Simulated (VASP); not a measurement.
## BAs: the band gap up a ladder of functionals

Which functional reproduces the measured band gap of BAs, and what does it cost? The levels: LDA, PBE, r2SCAN, TB-mBJ, AM05, HSE06, r2SCANh, r2SCAN0, HSE03, PBE-EpsX and PBE + SOC. LASPH is on for some levels and off for others; the table marks which. The start is a cell from a database of measured crystal structures.

Program: VASP 6.6.1. Level of theory: LDA; plane waves and PAW (B, As), in the first sound run; inputs show where later runs differ. Results are calculated unless marked as measured.

**Measured values to reproduce.**

For BAs, zinc blende (single crystal grown by chemical vapor transport, 300 K), “Basic Physical Properties of Cubic Boron Arsenide” (2019, arxiv:1911.11281) gives, by UV-visible absorption: band gap (indirect optical gap from absorption edge) 1.82 eV [room-temperature optical absorption edge, not a zero-temperature fundamental gap].

This is a report of a sequence of runs, with most program output left out.

## Step 1: Set-up

Symmetry: F-43m, No. 216, cubic system. The conventional cell has a = 4.777 Å, b = 4.777 Å, c = 4.777 Å, α = 90.00°, β = 90.00°, γ = 90.00°. B has 4 As at 2.07 Å nearest. As has 4 B at 2.07 Å nearest. Farther neighbours are not listed.

Structure file:

```cif
data_structure
_symmetry_space_group_name_H-M 'F-43m'
_symmetry_Int_Tables_number 216
_cell_length_a 4.7770
_cell_length_b 4.7770
_cell_length_c 4.7770
_cell_angle_alpha 90.000
_cell_angle_beta 90.000
_cell_angle_gamma 90.000
_cell_volume 109.01
loop_
_atom_site_label
_atom_site_type_symbol
_atom_site_symmetry_multiplicity
_atom_site_Wyckoff_symbol
_atom_site_fract_x
_atom_site_fract_y
_atom_site_fract_z
_atom_site_occupancy
B1 B 4 a 0.00000 0.00000 0.00000 1
As1 As 4 d 0.25000 0.25000 0.75000 1
```

## Step 2: Bands with LDA, k 5×5×5

The mesh alone shows little of the dispersion and can miss band extrema, so KPOINTS_OPT adds a path through the symmetry points after the self-consistent cycle. LDA, the lowest rung, knows the local density alone.

INCAR reads:

```
SYSTEM = BAs
PREC = Accurate
ENCUT = 420
EDIFF = 1E-06
NELM = 100
ISMEAR = 0
SIGMA = 0.02
LREAL = .FALSE.
ALGO = Normal
GGA = CA
NBANDS = 16
LORBIT = 11
LWAVE = .FALSE.
LCHARG = .FALSE.
KPAR = 4
```

POSCAR reads:

```
BAs
1.0
    0.0000000000      2.3885000000      2.3885000000
    2.3885000000      0.0000000000      2.3885000000
    2.3885000000      2.3885000000      0.0000000000
B As
1 1
Direct
    0.0000000000      0.0000000000      0.0000000000
    0.2500000000      0.2500000000      0.2500000000
```

KPOINTS reads:

```
Automatic mesh
0
Gamma
5 5 5
0 0 0
```

KPOINTS_OPT reads:

```
Line mode
16
Line-mode
Reciprocal
  0.00000000   0.00000000   0.00000000 GAMMA
  0.50000000   0.00000000   0.50000000 X

  0.50000000   0.00000000   0.50000000 X
  0.50000000   0.25000000   0.75000000 W

  0.50000000   0.25000000   0.75000000 W
  0.37500000   0.37500000   0.75000000 K

  0.37500000   0.37500000   0.75000000 K
  0.00000000   0.00000000   0.00000000 GAMMA

  0.00000000   0.00000000   0.00000000 GAMMA
  0.50000000   0.50000000   0.50000000 L

  0.50000000   0.50000000   0.50000000 L
  0.62500000   0.25000000   0.62500000 U

  0.62500000   0.25000000   0.62500000 U
  0.50000000   0.25000000   0.75000000 W

  0.50000000   0.25000000   0.75000000 W
  0.50000000   0.50000000   0.50000000 L

  0.50000000   0.50000000   0.50000000 L
  0.37500000   0.37500000   0.75000000 K

  0.62500000   0.25000000   0.62500000 U
  0.50000000   0.00000000   0.50000000 X
```

PAW data sets: B and As (PBE family, release 64).

Command:

```sh
> mpirun -np 4 vasp_std
```

Run time: 11 s. Hardware: 4 MPI ranks of AMD EPYC 7R43, shared host; peak memory 0.4 GiB; 40 s of CPU time.

Spin-orbit coupling is off here; it would split degenerate levels, and it lifts a valence top of As p states by about 0.1 eV. The PAW data sets were made with PBE, though LDA sets exist; this is a small mismatch. At this level the cell is under a tension of 2.4 GPa, so at these settings it is away from equilibrium.

Numbers from this step:

- SCF cycles: 11
- electrons: 8
- bands: 16
- irreducible k-points: 10
- symmetry operations: 24
- free energy (TOTEN): -12.75 eV
- Fermi energy: 6.104 eV
- pressure: -2.392 GPa
- metallic: no
- least gap on mesh and path: 1.109 eV
- least direct gap on mesh and path: 3.244 eV
- valence top at k: 0, 0, 0
- conduction bottom at k: 0.4, 0.4, 0
- least direct gap at k: 0, 0, 0

The electronic bands at the labelled points (eV, zero at the valence-band top; v1 is the highest filled band, c1 the lowest empty one):

| point | v3 | v2 | v1 | c1 | c2 | c3 | c4 |
| --- | --- | --- | --- | --- | --- | --- | --- |
| Γ | 0.00 | 0.00 | 0.00 | 3.24 | 3.24 | 3.24 | 4.72 |
| 0.53 of the way | -4.43 | -2.88 | -2.88 | 1.50 | 4.16 | 7.69 | 7.69 |
| X | -8.44 | -4.09 | -4.09 | 1.33 | 1.40 | 11.25 | 11.25 |
| 0.47 of the way | -8.25 | -4.76 | -4.67 | 2.68 | 2.72 | 9.81 | 10.07 |
| W | -7.95 | -5.53 | -5.23 | 5.16 | 5.87 | 6.68 | 7.04 |
| 0.53 of the way | -8.00 | -5.86 | -4.24 | 3.14 | 5.55 | 8.06 | 8.58 |
| K | -8.05 | -5.99 | -3.49 | 1.97 | 5.47 | 9.14 | 9.67 |
| 0.47 of the way | -5.45 | -4.09 | -1.29 | 3.90 | 5.08 | 5.95 | 6.93 |
| Γ | 0.00 | 0.00 | 0.00 | 3.24 | 3.24 | 3.24 | 4.72 |
| 0.53 of the way | -5.31 | -1.23 | -1.23 | 3.01 | 4.68 | 4.68 | 8.01 |
| L | -8.77 | -1.82 | -1.82 | 2.70 | 4.74 | 4.74 | 8.68 |
| 0.53 of the way | -8.32 | -4.45 | -2.65 | 2.90 | 6.06 | 6.62 | 8.65 |
| U | -8.05 | -5.99 | -3.49 | 1.97 | 5.47 | 9.14 | 9.67 |
| 0.53 of the way | -7.99 | -5.82 | -4.41 | 3.44 | 5.57 | 7.85 | 8.33 |
| W | -7.95 | -5.53 | -5.23 | 5.16 | 5.87 | 6.68 | 7.04 |
| 0.47 of the way | -8.19 | -4.76 | -3.24 | 3.97 | 4.80 | 7.54 | 8.99 |
| L | -8.77 | -1.82 | -1.82 | 2.70 | 4.74 | 4.74 | 8.68 |
| 0.47 of the way | -8.42 | -4.02 | -2.50 | 3.06 | 5.63 | 6.23 | 8.87 |
| K | -8.05 | -5.99 | -3.49 | 1.97 | 5.47 | 9.14 | 9.67 |
| jump to U | -8.05 | -5.99 | -3.49 | 1.97 | 5.47 | 9.14 | 9.67 |
| 0.53 of the way | -8.34 | -4.85 | -3.96 | 1.50 | 2.57 | 10.67 | 10.75 |
| X | -8.44 | -4.09 | -4.09 | 1.33 | 1.40 | 11.25 | 11.25 |

Of the projections kept (B, As), the largest for each band there; the rest of the weight can lie on other orbitals:

| point | v3 | v2 | v1 | c1 | c2 | c3 | c4 |
| --- | --- | --- | --- | --- | --- | --- | --- |
| Γ | As 0.51 | As 0.51 | As 0.51 | As 0.68 | As 0.68 | As 0.68 | B 0.56 |
| X | B 0.58 | As 0.57 | As 0.57 | As 0.61 | B 0.51 | B 0.54 | B 0.54 |
| W | B 0.62 | As 0.66 | As 0.54 | B 0.71 | B 0.67 | As 1.00 | As 0.65 |
| K | B 0.59 | As 0.61 | As 0.57 | As 0.55 | B 0.57 | As 0.51 | As 0.52 |
| Γ | As 0.51 | As 0.51 | As 0.51 | As 0.68 | As 0.68 | As 0.68 | B 0.56 |
| L | As 0.51 | As 0.55 | As 0.55 | B 0.51 | As 0.65 | As 0.65 | B 0.75 |

The gap is 1.11 eV, indirect, from Γ to a point between the labelled ones. The gap lies -0.71 eV from the measured 1.82 eV.

## Step 3: Bands with PBE, k 5×5×5

This step: PBE; plane waves and PAW (B, As) (VASP 6.6.1).

PBE, the usual starting point, adds the gradient of the density.

INCAR, as its differences from that of step 2:

```diff
@@ -9,3 +9,3 @@
 ALGO = Normal
-GGA = CA
+GGA = PE
 NBANDS = 16
```

POSCAR is that of step 2.

KPOINTS is that of step 2.

KPOINTS_OPT is that of step 2.

Command:

```sh
> mpirun -np 4 vasp_std
```

Elapsed: 10 s, on 4 MPI ranks; peak memory 0.41 GiB; 37 s of CPU time.

At this level the cell is under a pressure of 3.7 GPa, so at these settings it is away from equilibrium.

Numbers from this step:

- free energy (TOTEN): -11.35 eV
- Fermi energy: 6.290 eV
- pressure: 3.660 GPa
- least gap on mesh and path: 1.165 eV
- least direct gap on mesh and path: 3.264 eV

The electronic bands at the labelled points (eV, zero at the valence-band top; v1 is the highest filled band, c1 the lowest empty one):

| point | v3 | v2 | v1 | c1 | c2 | c3 | c4 |
| --- | --- | --- | --- | --- | --- | --- | --- |
| Γ | 0.00 | 0.00 | 0.00 | 3.26 | 3.26 | 3.26 | 4.69 |
| 0.53 of the way | -4.47 | -2.88 | -2.88 | 1.55 | 4.22 | 7.74 | 7.74 |
| X | -8.54 | -4.09 | -4.09 | 1.42 | 1.43 | 11.36 | 11.36 |
| 0.47 of the way | -8.36 | -4.75 | -4.65 | 2.70 | 2.81 | 9.86 | 10.18 |
| W | -8.07 | -5.50 | -5.20 | 5.24 | 5.93 | 6.79 | 7.02 |
| 0.53 of the way | -8.11 | -5.83 | -4.23 | 3.20 | 5.61 | 8.10 | 8.65 |
| K | -8.15 | -5.96 | -3.49 | 2.03 | 5.53 | 9.20 | 9.75 |
| 0.47 of the way | -5.48 | -4.08 | -1.30 | 3.93 | 5.11 | 6.00 | 7.00 |
| Γ | 0.00 | 0.00 | 0.00 | 3.26 | 3.26 | 3.26 | 4.69 |
| 0.53 of the way | -5.32 | -1.24 | -1.24 | 3.01 | 4.70 | 4.70 | 8.10 |
| L | -8.80 | -1.82 | -1.82 | 2.69 | 4.77 | 4.77 | 8.86 |
| 0.53 of the way | -8.36 | -4.45 | -2.65 | 2.95 | 6.10 | 6.65 | 8.74 |
| U | -8.15 | -5.96 | -3.49 | 2.03 | 5.53 | 9.20 | 9.75 |
| 0.53 of the way | -8.10 | -5.79 | -4.39 | 3.50 | 5.64 | 7.89 | 8.40 |
| W | -8.07 | -5.50 | -5.20 | 5.24 | 5.93 | 6.79 | 7.02 |
| 0.47 of the way | -8.24 | -4.77 | -3.23 | 4.02 | 4.83 | 7.60 | 9.05 |
| L | -8.80 | -1.82 | -1.82 | 2.69 | 4.77 | 4.77 | 8.86 |
| 0.47 of the way | -8.45 | -4.03 | -2.50 | 3.10 | 5.67 | 6.26 | 8.98 |
| K | -8.15 | -5.96 | -3.49 | 2.03 | 5.53 | 9.20 | 9.75 |
| jump to U | -8.15 | -5.96 | -3.49 | 2.03 | 5.53 | 9.20 | 9.75 |
| 0.53 of the way | -8.44 | -4.83 | -3.95 | 1.56 | 2.63 | 10.76 | 10.86 |
| X | -8.54 | -4.09 | -4.09 | 1.42 | 1.43 | 11.36 | 11.36 |

Of the projections kept (B, As), the largest for each band there; the rest of the weight can lie on other orbitals:

| point | v3 | v2 | v1 | c1 | c2 | c3 | c4 |
| --- | --- | --- | --- | --- | --- | --- | --- |
| Γ | As 0.51 | As 0.51 | As 0.51 | As 0.68 | As 0.68 | As 0.68 | B 0.57 |
| X | B 0.59 | As 0.57 | As 0.57 | B 0.50 | As 0.61 | B 0.54 | B 0.54 |
| W | B 0.63 | As 0.65 | As 0.54 | B 0.70 | B 0.67 | As 1.00 | As 0.65 |
| K | B 0.60 | As 0.60 | As 0.57 | As 0.55 | B 0.56 | As 0.52 | As 0.53 |
| Γ | As 0.51 | As 0.51 | As 0.51 | As 0.68 | As 0.68 | As 0.68 | B 0.57 |
| L | As 0.51 | As 0.55 | As 0.55 | B 0.51 | As 0.65 | As 0.65 | B 0.75 |

The gap is 1.16 eV, indirect, from Γ to a point between the labelled ones. Against LDA that is +0.06 eV; the cost is about the same. The gap lies -0.66 eV from the measured 1.82 eV.

## Step 4: Bands with r2SCAN, k 5×5×5

This step: r2SCAN; plane waves and PAW (B, As) (VASP 6.6.1).

r2SCAN adds the kinetic-energy density, costs more than a GGA and is run with LASPH.

INCAR, as its differences from that of step 3:

```diff
@@ -9,3 +9,4 @@
 ALGO = Normal
-GGA = PE
+METAGGA = R2SCAN
+LASPH = .TRUE.
 NBANDS = 16
```

POSCAR is that of step 3.

KPOINTS is that of step 3.

KPOINTS_OPT is that of step 3.

Command:

```sh
> mpirun -np 4 vasp_std
```

Wall time 41 s (4 MPI ranks); peak memory 0.44 GiB; 2.6 min of CPU time.

The PAW data sets were made with PBE, which is usual practice but a small mismatch for other functionals.

Electronic bands along the path, in eV, zero at the valence-band top; v1 is the highest filled band, c1 the lowest empty one:

| point | v3 | v2 | v1 | c1 | c2 | c3 | c4 |
| --- | --- | --- | --- | --- | --- | --- | --- |
| Γ | 0.00 | 0.00 | 0.00 | 3.44 | 3.44 | 3.44 | 5.16 |
| 0.53 of the way | -4.72 | -3.04 | -3.04 | 1.75 | 4.58 | 8.23 | 8.23 |
| X | -9.06 | -4.31 | -4.31 | 1.60 | 1.69 | 12.16 | 12.16 |
| 0.47 of the way | -8.89 | -4.99 | -4.88 | 2.95 | 3.11 | 10.51 | 10.88 |
| W | -8.61 | -5.74 | -5.44 | 5.68 | 6.46 | 7.18 | 7.40 |
| 0.53 of the way | -8.63 | -6.09 | -4.44 | 3.49 | 6.06 | 8.62 | 9.20 |
| K | -8.67 | -6.22 | -3.69 | 2.27 | 5.97 | 9.79 | 10.41 |
| 0.47 of the way | -5.77 | -4.28 | -1.38 | 4.26 | 5.40 | 6.40 | 7.56 |
| Γ | 0.00 | 0.00 | 0.00 | 3.44 | 3.44 | 3.44 | 5.16 |
| 0.53 of the way | -5.59 | -1.31 | -1.31 | 3.31 | 4.97 | 4.97 | 8.77 |
| L | -9.25 | -1.94 | -1.94 | 2.97 | 5.05 | 5.05 | 9.57 |
| 0.53 of the way | -8.81 | -4.67 | -2.80 | 3.23 | 6.57 | 7.05 | 9.35 |
| U | -8.67 | -6.22 | -3.69 | 2.27 | 5.97 | 9.79 | 10.41 |
| 0.53 of the way | -8.63 | -6.04 | -4.61 | 3.81 | 6.09 | 8.40 | 8.93 |
| W | -8.61 | -5.74 | -5.44 | 5.68 | 6.46 | 7.18 | 7.40 |
| 0.47 of the way | -8.70 | -5.01 | -3.40 | 4.39 | 5.14 | 8.17 | 9.63 |
| L | -9.25 | -1.94 | -1.94 | 2.97 | 5.05 | 5.05 | 9.57 |
| 0.47 of the way | -8.90 | -4.23 | -2.65 | 3.39 | 6.09 | 6.64 | 9.63 |
| K | -8.67 | -6.22 | -3.69 | 2.27 | 5.97 | 9.79 | 10.41 |
| jump to U | -8.67 | -6.22 | -3.69 | 2.27 | 5.97 | 9.79 | 10.41 |
| 0.53 of the way | -8.97 | -5.07 | -4.17 | 1.78 | 2.90 | 11.50 | 11.62 |
| X | -9.06 | -4.31 | -4.31 | 1.60 | 1.69 | 12.16 | 12.16 |

Of the projections kept (B, As), the largest for each band there; the rest of the weight can lie on other orbitals:

| point | v3 | v2 | v1 | c1 | c2 | c3 | c4 |
| --- | --- | --- | --- | --- | --- | --- | --- |
| Γ | As 0.53 | As 0.53 | As 0.53 | As 0.67 | As 0.67 | As 0.67 | B 0.57 |
| X | B 0.59 | As 0.58 | As 0.58 | As 0.52 | As 0.63 | B 0.53 | B 0.53 |
| W | B 0.63 | As 0.66 | As 0.55 | B 0.68 | B 0.66 | As 1.00 | As 0.66 |
| K | B 0.60 | As 0.61 | As 0.58 | As 0.56 | B 0.53 | As 0.52 | As 0.53 |
| Γ | As 0.53 | As 0.53 | As 0.53 | As 0.67 | As 0.67 | As 0.67 | B 0.57 |
| L | As 0.52 | As 0.56 | As 0.56 | B 0.50 | As 0.65 | As 0.66 | B 0.73 |

The gap is 1.36 eV, indirect, from Γ to a point between the labelled ones. Against LDA that is +0.25 eV; this run took 3.8 times the core time. The gap lies -0.46 eV from the measured 1.82 eV.

## Step 5: Bands with TB-mBJ, k 5×5×5

This step: TB-mBJ; plane waves and PAW (B, As) (VASP 6.6.1).

TB-mBJ is a local potential fitted to gaps: it costs far less than a hybrid but gives no energy.

INCAR, as its differences from that of step 4:

```diff
@@ -4,3 +4,3 @@
 EDIFF = 1E-06
-NELM = 100
+NELM = 150
 ISMEAR = 0
@@ -9,3 +9,3 @@
 ALGO = Normal
-METAGGA = R2SCAN
+METAGGA = MBJ
 LASPH = .TRUE.
```

POSCAR is that of step 4.

KPOINTS is that of step 4.

KPOINTS_OPT is that of step 4.

Command:

```sh
> mpirun -np 4 vasp_std
```

Run time: 24 s. Hardware: 4 MPI ranks; peak memory 0.45 GiB.

This functional is a potential without an energy, so its energies, forces and stress mean nothing and are not read.

Electronic bands along the path, in eV, zero at the valence-band top; v1 is the highest filled band, c1 the lowest empty one:

| point | v3 | v2 | v1 | c1 | c2 | c3 | c4 |
| --- | --- | --- | --- | --- | --- | --- | --- |
| Γ | 0.00 | 0.00 | 0.00 | 3.80 | 3.80 | 3.80 | 5.58 |
| 0.53 of the way | -4.41 | -2.75 | -2.75 | 2.14 | 4.93 | 8.34 | 8.34 |
| X | -8.56 | -3.93 | -3.93 | 1.95 | 2.16 | 12.41 | 12.41 |
| 0.47 of the way | -8.40 | -4.54 | -4.43 | 3.23 | 3.50 | 10.67 | 11.11 |
| W | -8.16 | -5.22 | -4.95 | 5.84 | 6.79 | 7.30 | 7.57 |
| 0.53 of the way | -8.17 | -5.54 | -4.03 | 3.79 | 6.29 | 8.77 | 9.37 |
| K | -8.19 | -5.67 | -3.35 | 2.65 | 6.20 | 9.99 | 10.68 |
| 0.47 of the way | -5.37 | -3.87 | -1.23 | 4.56 | 5.69 | 6.47 | 7.90 |
| Γ | 0.00 | 0.00 | 0.00 | 3.80 | 3.80 | 3.80 | 5.58 |
| 0.53 of the way | -5.17 | -1.16 | -1.16 | 3.63 | 5.23 | 5.23 | 9.08 |
| L | -8.62 | -1.75 | -1.75 | 3.28 | 5.29 | 5.29 | 10.00 |
| 0.53 of the way | -8.24 | -4.27 | -2.53 | 3.56 | 6.77 | 7.22 | 9.54 |
| U | -8.19 | -5.67 | -3.35 | 2.65 | 6.20 | 9.99 | 10.68 |
| 0.53 of the way | -8.16 | -5.50 | -4.18 | 4.09 | 6.32 | 8.55 | 9.09 |
| W | -8.16 | -5.22 | -4.95 | 5.84 | 6.79 | 7.30 | 7.57 |
| 0.47 of the way | -8.14 | -4.58 | -3.07 | 4.65 | 5.38 | 8.44 | 9.76 |
| L | -8.62 | -1.75 | -1.75 | 3.28 | 5.29 | 5.29 | 10.00 |
| 0.47 of the way | -8.32 | -3.86 | -2.39 | 3.71 | 6.29 | 6.81 | 9.88 |
| K | -8.19 | -5.67 | -3.35 | 2.65 | 6.20 | 9.99 | 10.68 |
| jump to U | -8.19 | -5.67 | -3.35 | 2.65 | 6.20 | 9.99 | 10.68 |
| 0.53 of the way | -8.47 | -4.62 | -3.80 | 2.18 | 3.24 | 11.71 | 11.88 |
| X | -8.56 | -3.93 | -3.93 | 1.95 | 2.16 | 12.41 | 12.41 |

Of the projections kept (B, As), the largest for each band there; the rest of the weight can lie on other orbitals:

| point | v3 | v2 | v1 | c1 | c2 | c3 | c4 |
| --- | --- | --- | --- | --- | --- | --- | --- |
| Γ | As 0.55 | As 0.55 | As 0.55 | As 0.67 | As 0.67 | As 0.67 | B 0.57 |
| X | B 0.59 | As 0.59 | As 0.59 | As 0.53 | As 0.64 | B 0.52 | B 0.52 |
| W | B 0.63 | As 0.66 | As 0.56 | B 0.66 | B 0.63 | As 1.00 | As 0.66 |
| K | B 0.59 | As 0.61 | As 0.58 | As 0.58 | B 0.50 | As 0.53 | As 0.53 |
| Γ | As 0.55 | As 0.55 | As 0.55 | As 0.67 | As 0.67 | As 0.67 | B 0.57 |
| L | As 0.52 | As 0.57 | As 0.57 | As 0.52 | As 0.67 | As 0.67 | B 0.74 |

The gap is 1.77 eV, indirect, from Γ to a point between the labelled ones. Against LDA that is +0.66 eV; this run took 2.2 times the core time. The gap lies -0.05 eV from the measured 1.82 eV.

## Step 6: Bands with AM05, k 5×5×5

This step: AM05; plane waves and PAW (B, As) (VASP 6.6.1).

AM05 is built from the electron gas and the surface model, and does well on lattice constants.

INCAR, as its differences from that of step 5:

```diff
@@ -4,3 +4,3 @@
 EDIFF = 1E-06
-NELM = 150
+NELM = 100
 ISMEAR = 0
@@ -9,4 +9,3 @@
 ALGO = Normal
-METAGGA = MBJ
-LASPH = .TRUE.
+GGA = AM
 NBANDS = 16
```

POSCAR is that of step 5.

KPOINTS is that of step 5.

KPOINTS_OPT is that of step 5.

Command:

```sh
> mpirun -np 4 vasp_std
```

The job ended after 10 s (4 MPI ranks; peak memory 0.4 GiB).

Electronic bands along the path, in eV, zero at the valence-band top; v1 is the highest filled band, c1 the lowest empty one:

| point | v3 | v2 | v1 | c1 | c2 | c3 | c4 |
| --- | --- | --- | --- | --- | --- | --- | --- |
| Γ | 0.00 | 0.00 | 0.00 | 3.21 | 3.21 | 3.21 | 4.73 |
| 0.53 of the way | -4.47 | -2.91 | -2.91 | 1.49 | 4.16 | 7.72 | 7.72 |
| X | -8.53 | -4.12 | -4.12 | 1.35 | 1.37 | 11.34 | 11.34 |
| 0.47 of the way | -8.34 | -4.79 | -4.69 | 2.66 | 2.74 | 9.85 | 10.14 |
| W | -8.04 | -5.55 | -5.25 | 5.19 | 5.90 | 6.71 | 7.01 |
| 0.53 of the way | -8.09 | -5.88 | -4.26 | 3.14 | 5.57 | 8.07 | 8.61 |
| K | -8.14 | -6.01 | -3.52 | 1.97 | 5.48 | 9.17 | 9.73 |
| 0.47 of the way | -5.48 | -4.11 | -1.31 | 3.90 | 5.06 | 5.98 | 6.97 |
| Γ | 0.00 | 0.00 | 0.00 | 3.21 | 3.21 | 3.21 | 4.73 |
| 0.53 of the way | -5.34 | -1.25 | -1.25 | 3.00 | 4.66 | 4.66 | 8.09 |
| L | -8.82 | -1.84 | -1.84 | 2.68 | 4.71 | 4.71 | 8.77 |
| 0.53 of the way | -8.38 | -4.48 | -2.67 | 2.90 | 6.08 | 6.60 | 8.70 |
| U | -8.14 | -6.01 | -3.52 | 1.97 | 5.48 | 9.17 | 9.73 |
| 0.53 of the way | -8.08 | -5.84 | -4.43 | 3.44 | 5.59 | 7.86 | 8.36 |
| W | -8.04 | -5.55 | -5.25 | 5.19 | 5.90 | 6.71 | 7.01 |
| 0.47 of the way | -8.26 | -4.79 | -3.26 | 3.97 | 4.79 | 7.58 | 9.02 |
| L | -8.82 | -1.84 | -1.84 | 2.68 | 4.71 | 4.71 | 8.77 |
| 0.47 of the way | -8.47 | -4.05 | -2.52 | 3.05 | 5.64 | 6.21 | 8.93 |
| K | -8.14 | -6.01 | -3.52 | 1.97 | 5.48 | 9.17 | 9.73 |
| jump to U | -8.14 | -6.01 | -3.52 | 1.97 | 5.48 | 9.17 | 9.73 |
| 0.53 of the way | -8.43 | -4.87 | -3.98 | 1.49 | 2.57 | 10.74 | 10.84 |
| X | -8.53 | -4.12 | -4.12 | 1.35 | 1.37 | 11.34 | 11.34 |

Of the projections kept (B, As), the largest for each band there; the rest of the weight can lie on other orbitals:

| point | v3 | v2 | v1 | c1 | c2 | c3 | c4 |
| --- | --- | --- | --- | --- | --- | --- | --- |
| Γ | As 0.51 | As 0.51 | As 0.51 | As 0.68 | As 0.68 | As 0.68 | B 0.57 |
| X | B 0.59 | As 0.57 | As 0.57 | As 0.62 | B 0.50 | B 0.54 | B 0.54 |
| W | B 0.63 | As 0.66 | As 0.54 | B 0.70 | B 0.67 | As 1.00 | As 0.65 |
| K | B 0.60 | As 0.61 | As 0.57 | As 0.55 | B 0.56 | As 0.52 | As 0.53 |
| Γ | As 0.51 | As 0.51 | As 0.51 | As 0.68 | As 0.68 | As 0.68 | B 0.57 |
| L | As 0.51 | As 0.55 | As 0.55 | B 0.51 | As 0.65 | As 0.65 | B 0.75 |

The gap is 1.10 eV, indirect, from Γ to a point between the labelled ones. Against LDA that is -0.01 eV; the cost is about the same. The gap lies -0.72 eV from the measured 1.82 eV.

## Step 7: Starting orbitals for the hybrid

This step: PBE; plane waves and PAW (B, As) (VASP 6.6.1).

A hybrid converges badly from random orbitals, so a cheap semilocal run writes a WAVECAR on the same mesh first.

INCAR reads:

```
SYSTEM = BAs
PREC = Accurate
ENCUT = 420
EDIFF = 1E-05
NELM = 100
ISMEAR = 0
SIGMA = 0.02
LREAL = .FALSE.
ALGO = Normal
GGA = PE
NBANDS = 10
LORBIT = 11
LWAVE = .TRUE.
LCHARG = .FALSE.
KPAR = 4
```

POSCAR is that of step 6.

KPOINTS is that of step 6.

Command:

```sh
> mpirun -np 4 vasp_std
```

Run time: 2.4 s. Hardware: 4 MPI ranks; peak memory 0.38 GiB.

The gap is read on the k-mesh alone, so it is an upper bound where the band edges lie off the mesh.

A gap read on the k-mesh alone can miss the band edges.

Numbers from this step:

```yaml
bands: 10
free_energy_toten: -11.35 eV
fermi_energy: 6.253 eV
pressure: 3.671 GPa
gap_on_the_k_mesh: 1.165 eV
least_direct_gap_on_the_k_mesh: 3.264 eV
```

[end of part 1 of 3]

[Lines on the potential files, build, host, timing and source positions are cut from VASP's logs without a mark.]

[Logs are printed without paths, hosts, clocks, repeated set-up lines and the standing remarks that a program may print on its own settings, such as how far it seeks lower states.]

[Hosts, paths, dates, database ids (printed as entryN), source tags and the programs' standing remarks are cut or masked in the printed files.]

[A measured line is paired with the nearest computed mode of its activity, which favours agreement.]

[In band tables of VASP the shares of atoms and orbitals are scaled to a sum of 1 inside the atoms' spheres.]
